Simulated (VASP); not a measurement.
# LaAsRh (I4_1md) in VASP: single point with PBEsol

Aim: the single point of LaAsRh with PBEsol.

Everything below comes from runs of VASP 6.6.1. Logs are shortened: lines on timing, memory, paths and dates and some standing lists are left out, and cuts for length are marked.

**1. The cell of the first run**

Symmetry: I4_1md, No. 109, tetragonal system. The conventional cell has a = 4.179 Å, b = 4.179 Å, c = 14.922 Å, α = 90.00°, β = 90.00°, γ = 90.00°. As (site symmetry 2mm) has 3 Rh at 2.44 to 2.46 Å and 6 La at 3.19 to 3.28 Å within 3.3 Å. Rh (site symmetry 2mm) has 3 As at 2.44 to 2.46 Å and 6 La at 3.21 to 3.24 Å within 3.3 Å. La (site symmetry 2mm) has 6 As at 3.19 to 3.28 Å and 6 Rh at 3.21 to 3.24 Å and 8 La at 4.18 to 4.28 Å within 4.3 Å.

**2. Single point, PBEsol**

INCAR

```
SYSTEM = LaAsRh
PREC = Accurate ; ENCUT = 520
EDIFF = 1E-6 ; ISMEAR = -1
SIGMA = 0.1 ; LREAL = .False.
LASPH = .True. ; NELM = 100
ALGO = Normal ; ISIF = 2
LWAVE = .False. ; LCHARG = .True.
GGA = PS ; LELF = .True.
LVHAR = .True. ; NBANDS = 40
```

KPOINTS

```
Automatic mesh
0
Gamma
  8 8 8
  0 0 0
```

POSCAR

```
LaAsRh
1.0
    0.0000000000      4.1791060000      0.0000000000
    4.1791060000      0.0000000000      0.0000000000
    2.0895530000      2.0895530000     -7.4609070000
As Rh La
2 2 2
Direct
    0.0000000000      0.0000000000      0.0000000000
    0.7500000000      0.2500000000      0.5000000000
    0.1651100000      0.1651100000      0.6697800000
    0.9151100000      0.4151100000      0.1697800000
    0.5808000000      0.5808000000      0.8384000000
    0.3308000000      0.8308000000      0.3384000000
```

Potentials or basis: VASP PAW PBE potentials, release 64 (As, Rh_pv, La).

The run is started by

```
$ cat potpaw_PBE.64/As/POTCAR potpaw_PBE.64/Rh_pv/POTCAR potpaw_PBE.64/La/POTCAR > POTCAR
$ mpirun -np 1 vasp_std > vasp.out
```

OUTCAR:

```text
SYSTEM = LaAsRh
   PREC = Accurate
   ENCUT = 520
   EDIFF = 1E-6
   ISMEAR = -1
   LREAL = .False.
   LASPH = .True.
   NELM = 100
   ISIF = 2
   GGA = PS

 ion  position               nearest neighbor table
   1  0.000  0.000  0.000-   4 2.44   4 2.44   3 2.46   5 3.19   5 3.19   5 3.19   5 3.19   6 3.28
                             6 3.28
   2  0.750  0.250  0.500-   3 2.44   3 2.44   4 2.46   6 3.19   6 3.19   6 3.19   6 3.19   5 3.28
                             5 3.28
   3  0.165  0.165  0.670-   2 2.44   2 2.44   1 2.46   5 3.21   5 3.21   5 3.21   5 3.21   6 3.24
                             6 3.24
   4  0.915  0.415  0.170-   1 2.44   1 2.44   2 2.46   6 3.21   6 3.21   6 3.21   6 3.21   5 3.24
                             5 3.24
   5  0.581  0.581  0.838-   1 3.19   1 3.19   1 3.19   1 3.19   3 3.21   3 3.21   3 3.21   3 3.21
                             4 3.24   4 3.24   2 3.28   2 3.28
   6  0.331  0.831  0.338-   2 3.19   2 3.19   2 3.19   2 3.19   4 3.21   4 3.21   4 3.21   4 3.21
                             3 3.24   3 3.24   1 3.28   1 3.28

  LATTYP: Found a body centered tetragonal cell.
 ALAT       =     4.1791060000
 C/A-ratio  =     3.5705756207

  Lattice vectors:

 A1 = (  -2.0895530000,   2.0895530000,   7.4609070000)
 A2 = (   2.0895530000,  -2.0895530000,   7.4609070000)
 A3 = (   2.0895530000,   2.0895530000,  -7.4609070000)

Analysis of symmetry for initial positions (statically):
=====================================================================
 Subroutine PRICEL returns:
 Original cell was already a primitive cell.

 Routine SETGRP: Setting up the symmetry group for a
 body centered tetragonal supercell.

 Subroutine GETGRP returns: Found  8 space group operations
 (whereof  4 operations were pure point group operations)
 out of a pool of 16 trial point group operations.

The static configuration has the point symmetry C_2v.
 The point group associated with its full space group is C_4v.

Analysis of symmetry for dynamics (positions and initial velocities):
=====================================================================
 Subroutine PRICEL returns:
 Original cell was already a primitive cell.

 Routine SETGRP: Setting up the symmetry group for a
 body centered tetragonal supercell.

 Subroutine GETGRP returns: Found  8 space group operations
 (whereof  4 operations were pure point group operations)
 out of a pool of 16 trial point group operations.

The dynamic configuration has the point symmetry C_2v.
 The point group associated with its full space group is C_4v.

 Subroutine INISYM returns: Found  8 space group operations
 (whereof  4 operations are pure point group operations),
 and found     1 'primitive' translations

----------------------------------------------------------------------------------------

                                     Primitive cell

  volume of cell :     130.3042

  direct lattice vectors                    reciprocal lattice vectors
     0.000000000  4.179106000  0.000000000     0.000000000  0.239285627  0.067015981
     4.179106000  0.000000000  0.000000000     0.239285627  0.000000000  0.067015981
     2.089553000  2.089553000 -7.460907000     0.000000000  0.000000000 -0.134031962

  length of vectors
     4.179106000  4.179106000  8.024811321     0.248492964  0.248492964  0.134031962

  position of ions in fractional coordinates (direct lattice)
     0.000000000  0.000000000  0.000000000
     0.750000000  0.250000000  0.500000000
     0.165110000  0.165110000  0.669780000
     0.915110000  0.415110000  0.169780000
     0.580800000  0.580800000  0.838400000
     0.330800000  0.830800000  0.338400000

  ion indices of the primitive-cell ions
   primitive index   ion index
                 1           1
                 2           2
                 3           3
                 4           4
                 5           5
                 6           6

----------------------------------------------------------------------------------------

 KPOINTS: Automatic mesh

Automatic generation of k-mesh.
 Grid dimensions read from file:
 generate k-points for:    8    8    8

 Generating k-lattice:

  Cartesian coordinates                     Fractional coordinates (reciprocal lattice)
     0.000000000  0.029910703  0.008376998     0.125000000  0.000000000  0.000000000
     0.029910703  0.000000000  0.008376998     0.000000000  0.125000000  0.000000000
     0.000000000  0.000000000 -0.016753995     0.000000000  0.000000000  0.125000000

  Length of vectors
     0.031061620  0.031061620  0.016753995

  Shift w.r.t. Gamma in fractional coordinates (k-lattice)
     0.000000000  0.000000000  0.000000000

 Subroutine IBZKPT returns following result:
 ===========================================

 Found     59 irreducible k-points:

 Following reciprocal coordinates:
            Coordinates               Weight
  0.000000  0.000000  0.000000      1.000000
  0.125000  0.000000  0.000000      8.000000
  0.250000  0.000000  0.000000      8.000000
  0.375000  0.000000  0.000000      8.000000
  0.500000  0.000000  0.000000      4.000000
  0.125000  0.125000  0.000000      8.000000
[... 16 lines left out ...]
  0.250000  0.000000  0.125000      4.000000
  0.375000  0.000000  0.125000      8.000000
 [... further k-points ...]
   k-points           NKPTS =     59   k-points in BZ     NKDIM =     59   number of bands    NBANDS=     40
   number of dos      NEDOS =    301   number of ions     NIONS =      6
   total plane-waves  NPLWV =  61440
   dimension x,y,z NGX =    32 NGY =   32 NGZ =   60
   dimension x,y,z NGXF=    64 NGYF=   64 NGZF=  120
   ions per type =               2   2   2
   NGX,Y,Z   is equivalent  to a cutoff of  12.73, 12.73, 12.43 a.u.
   NGXF,Y,Z  is equivalent  to a cutoff of  25.46, 25.46, 24.86 a.u.
 SYSTEM =  LaAsRh
   PREC   = accura    normal or accurate (medium, high low for compatibility)
   ISTART =      0    job   : 0-new  1-cont  2-samecut
   ICHARG =      2    charge: 1-file 2-atom 10-const
   ISPIN  =      1    spin polarized calculation?
   LNONCOLLINEAR =      F non collinear calculations
   LSORBIT =      F    spin-orbit coupling
   LASPH  =      T    aspherical Exc in radial PAW
   ENCUT  =  520.0 eV  38.22 Ry    6.18 a.u.   7.77  7.77 14.92*2*pi/ulx,y,z
   NELM   =    100;   NELMIN=  2; NELMDL= -5     # of ELM steps
   EDIFF  = 0.1E-05   stopping-criterion for ELM
   LREAL  =      F    real-space projection
   EDIFFG = 0.1E-04   stopping-criterion for IOM
   NSW    =      0    number of steps for IOM
   IBRION =     -1    ionic relax: 0-MD 1-quasi-New 2-CG
   NFREE  =      0    steps in history (QN), initial steepest desc. (CG)
   ISIF   =      2    stress and relaxation
   ISYM   =      2    0-nonsym 1-usesym 2-fastsym
   POTIM  = 0.5000    time-step for ionic-motion
   TEBEG  =    0.0;   TEEND  =   0.0 temperature during run
   PSTRESS=    0.0 pullay stress
   NELECT =      62.0000    total number of electrons
   NUPDOWN=      -1.0000    fix difference up-down
   EMIN   =  10.00;   EMAX   =-10.00  energy-range for DOS
   EFERMI =   0.00;   METHOD = LEGACY
   ISMEAR =    -1;   SIGMA  =   0.10  broadening in eV -4-tet -1-fermi 0-gaus
   EFERMI_NEDOS =   21; number of points for ismear=-14 and -15
   IALGO  =     38    algorithm
   IMIX   =      4    mixing-type and parameters
     AMIX     =   0.40;   BMIX     =  1.00
     AMIX_MAG =   1.60;   BMIX_MAG =  1.00
  volume/ion in A,a.u.               =      21.72       146.56
  Fermi-wavevector in a.u.,A,eV,Ry     =   1.278064  2.415191 22.224403  1.633448
  Thomas-Fermi vector in A             =   2.410628
   LORBIT       =      0    0 simple, 1 ext, 2 COOP (PROOUT), +10 PAW based schemes
   GGA     = PS    functional components
   LHFCALC =     F    Hartree Fock is set to
   AEXX    =    0.0000 exact exchange contribution
   IVDW    =     0    specifies the selected vdW correction
   LEPSILON=     F    determine dielectric tensor
   LRPA    =     F    only Hartree local field effects (RPA)
 non-spin polarized calculation
  energy-cutoff  :      520.00
  volume of cell :      130.30
 maximum number of plane-waves:      3528
   NGX = 15   NGY = 15   NGZ = 29

 number of electron      62.0000012 magnetization

 Free energy of the ion-electron system (eV)
  ---------------------------------------------------
  ext. energy  EPLUGINS =         0.00000000
  ---------------------------------------------------
  free energy    TOTEN  =       -44.08010748 eV

  energy without entropy =      -43.96234224  energy(sigma->0) =      -44.02122486

 E-fermi :   8.5132     XC(G=0): -11.1784

 val. band max:        8.5061679877   @ k =   0.1250   0.0000   0.0000
 cond. band min:       8.5166668259   @ k =   0.1250   0.1250   0.0000
 fundamental gap:      0.0104988381
 Fermi energy:         8.5131865265

 k-point     1 :       0.0000    0.0000    0.0000
  band No.  band energies     occupation
      1     -37.3727      2.00000
      2     -37.3679      2.00000
      3     -37.3584      2.00000
      4     -37.3584      2.00000
      5     -37.1361      2.00000
      6     -37.1361      2.00000
[... 32 lines left out ...]
     39      11.0664      0.00000
     40      11.1151      0.00000

 k-point     2 :       0.1250    0.0000    0.0000
  band No.  band energies     occupation
      1     -37.3725      2.00000
      2     -37.3680      2.00000
      3     -37.3590      2.00000
      4     -37.3584      2.00000
      5     -37.1364      2.00000
      6     -37.1361      2.00000
[... 32 lines left out ...]
     39      11.0787      0.00000
     40      11.1071      0.00000

 k-point     3 :       0.2500    0.0000    0.0000
  band No.  band energies     occupation
      1     -37.3721      2.00000
      2     -37.3683      2.00000
      3     -37.3604      2.00000
      4     -37.3583      2.00000
      5     -37.1372      2.00000
      6     -37.1360      2.00000
[... 32 lines left out ...]
     39      11.0712      0.00000
     40      11.1318      0.00000

 k-point     4 :       0.3750    0.0000    0.0000
  band No.  band energies     occupation
      1     -37.3715      2.00000
      2     -37.3687      2.00000
      3     -37.3618      2.00000
      4     -37.3583      2.00000
      5     -37.1379      2.00000
      6     -37.1359      2.00000
[... 32 lines left out ...]
     39      11.0562      0.00000
     40      11.1456      0.00000
[... 772 lines left out ...]
     39      11.0712      0.00000
     40      11.1132      0.00000

 k-point    23 :       0.2500    0.0000    0.1250
  band No.  band energies     occupation
      1     -37.3722      2.00000
      2     -37.3681      2.00000
      3     -37.3604      2.00000
      4     -37.3583      2.00000
      5     -37.1372      2.00000
      6     -37.1360      2.00000
[... 32 lines left out ...]
     39      11.0780      0.00000
     40      11.1268      0.00000

 k-point    24 :       0.3750    0.0000    0.1250
  band No.  band energies     occupation
      1     -37.3717      2.00000
      2     -37.3685      2.00000
      3     -37.3619      2.00000
      4     -37.3583      2.00000
      5     -37.1379      2.00000
      6     -37.1359      2.00000
[... 32 lines left out ...]
     39      11.0616      0.00000
     40      11.1514      0.00000

 [... further k-points ...]

------------------------ aborting loop because EDIFF is reached ----------------------------------------

  FORCE on cell =-STRESS in cart. coord.  units (eV):
  Direction    XX          YY          ZZ          XY          YZ          ZX
  --------------------------------------------------------------------------------------
  -------------------------------------------------------------------------------------
  Total       -1.2442785     -1.2442785     -1.7237671      0.0000000      0.0000000      0.0000000
  in kB      -15.2992375    -15.2992375    -21.1948709      0.0000000      0.0000000      0.0000000
  external PRESSURE =     -17.2644486 kB  Pullay stress =       0.0000000 kB

 VOLUME and BASIS-vectors are now :
 -----------------------------------------------------------------------------
  energy-cutoff  :      520.00
  volume of cell :      130.30
      direct lattice vectors                 reciprocal lattice vectors
     0.000000000  4.179106000  0.000000000     0.000000000  0.239285627  0.067015981
     4.179106000  0.000000000  0.000000000     0.239285627  0.000000000  0.067015981
     2.089553000  2.089553000 -7.460907000     0.000000000  0.000000000 -0.134031962

 POSITION                                       TOTAL-FORCE (eV/Angst)
 -----------------------------------------------------------------------------------
      0.00000      0.00000      0.00000         0.000000      0.000000      0.031427
      2.08955      4.17911     -3.73045         0.000000      0.000000      0.031427
      2.08955      2.08955     -4.99717        -0.000000     -0.000000     -0.046232
      2.08955      4.17911     -1.26671        -0.000000     -0.000000     -0.046232
      4.17911      4.17911     -6.25522        -0.000000     -0.000000      0.014804
      4.17911      2.08955     -2.52477        -0.000000     -0.000000      0.014804
 -----------------------------------------------------------------------------------
    total drift:                                0.000066      0.000066     -0.000096

  FREE ENERGIE OF THE ION-ELECTRON SYSTEM (eV)
  ---------------------------------------------------
  free  energy   TOTEN  =       -44.0801074818 eV

  energy  without entropy=      -43.9623422375  energy(sigma->0) =      -44.02122486
```

Wall time 6.3 min (1 thread of Intel Xeon Platinum 8259CL at 2.50GHz (Skylake/Cascade Lake), shared host); peak memory 0.46 GiB.

Results:

```
Free energy            : -44.0801 eV
Pressure               : -1.7 GPa
Largest force          : 0.046 eV/Å
Band gap on the k mesh : zero (bands 31 and 32 overlap by 1.14 eV)
```

Forces on the atoms (eV/Å):
```
As   0.000  0.000  0.031
As   0.000  0.000  0.031
Rh   0.000  0.000 -0.046
Rh   0.000  0.000 -0.046
La   0.000  0.000  0.015
La   0.000  0.000  0.015
```

Levels at points of the mesh, in eV from the Fermi level:
| k point | band 27 | band 28 | band 29 | band 30 | band 31 | band 32 | band 33 | band 34 | band 35 | band 36 |
| --- | --- | --- | --- | --- | --- | --- | --- | --- | --- | --- |
| (0.00, 0.00, 0.00) | -1.78 | -0.68 | -0.68 | 0.31 | 0.45 | 0.45 | 0.59 | 0.89 | 2.16 | 2.37 |
| (0.50, 0.00, 0.00) | -1.79 | -1.22 | -0.86 | -0.78 | -0.27 | 0.91 | 0.94 | 1.50 | 1.99 | 2.36 |
| (0.50, 0.50, 0.00) | -1.45 | -1.45 | -1.24 | -1.24 | -0.57 | -0.57 | 0.50 | 0.50 | 2.45 | 2.45 |
| (0.00, 0.00, 0.50) | -1.14 | -1.14 | -0.97 | -0.97 | 0.57 | 0.57 | 0.99 | 0.99 | 2.36 | 2.36 |

Caveat: the PAW data sets were made with another functional, which shifts forces and pressure a little; spin-orbit coupling is left out, which moves the levels of the heavy elements.
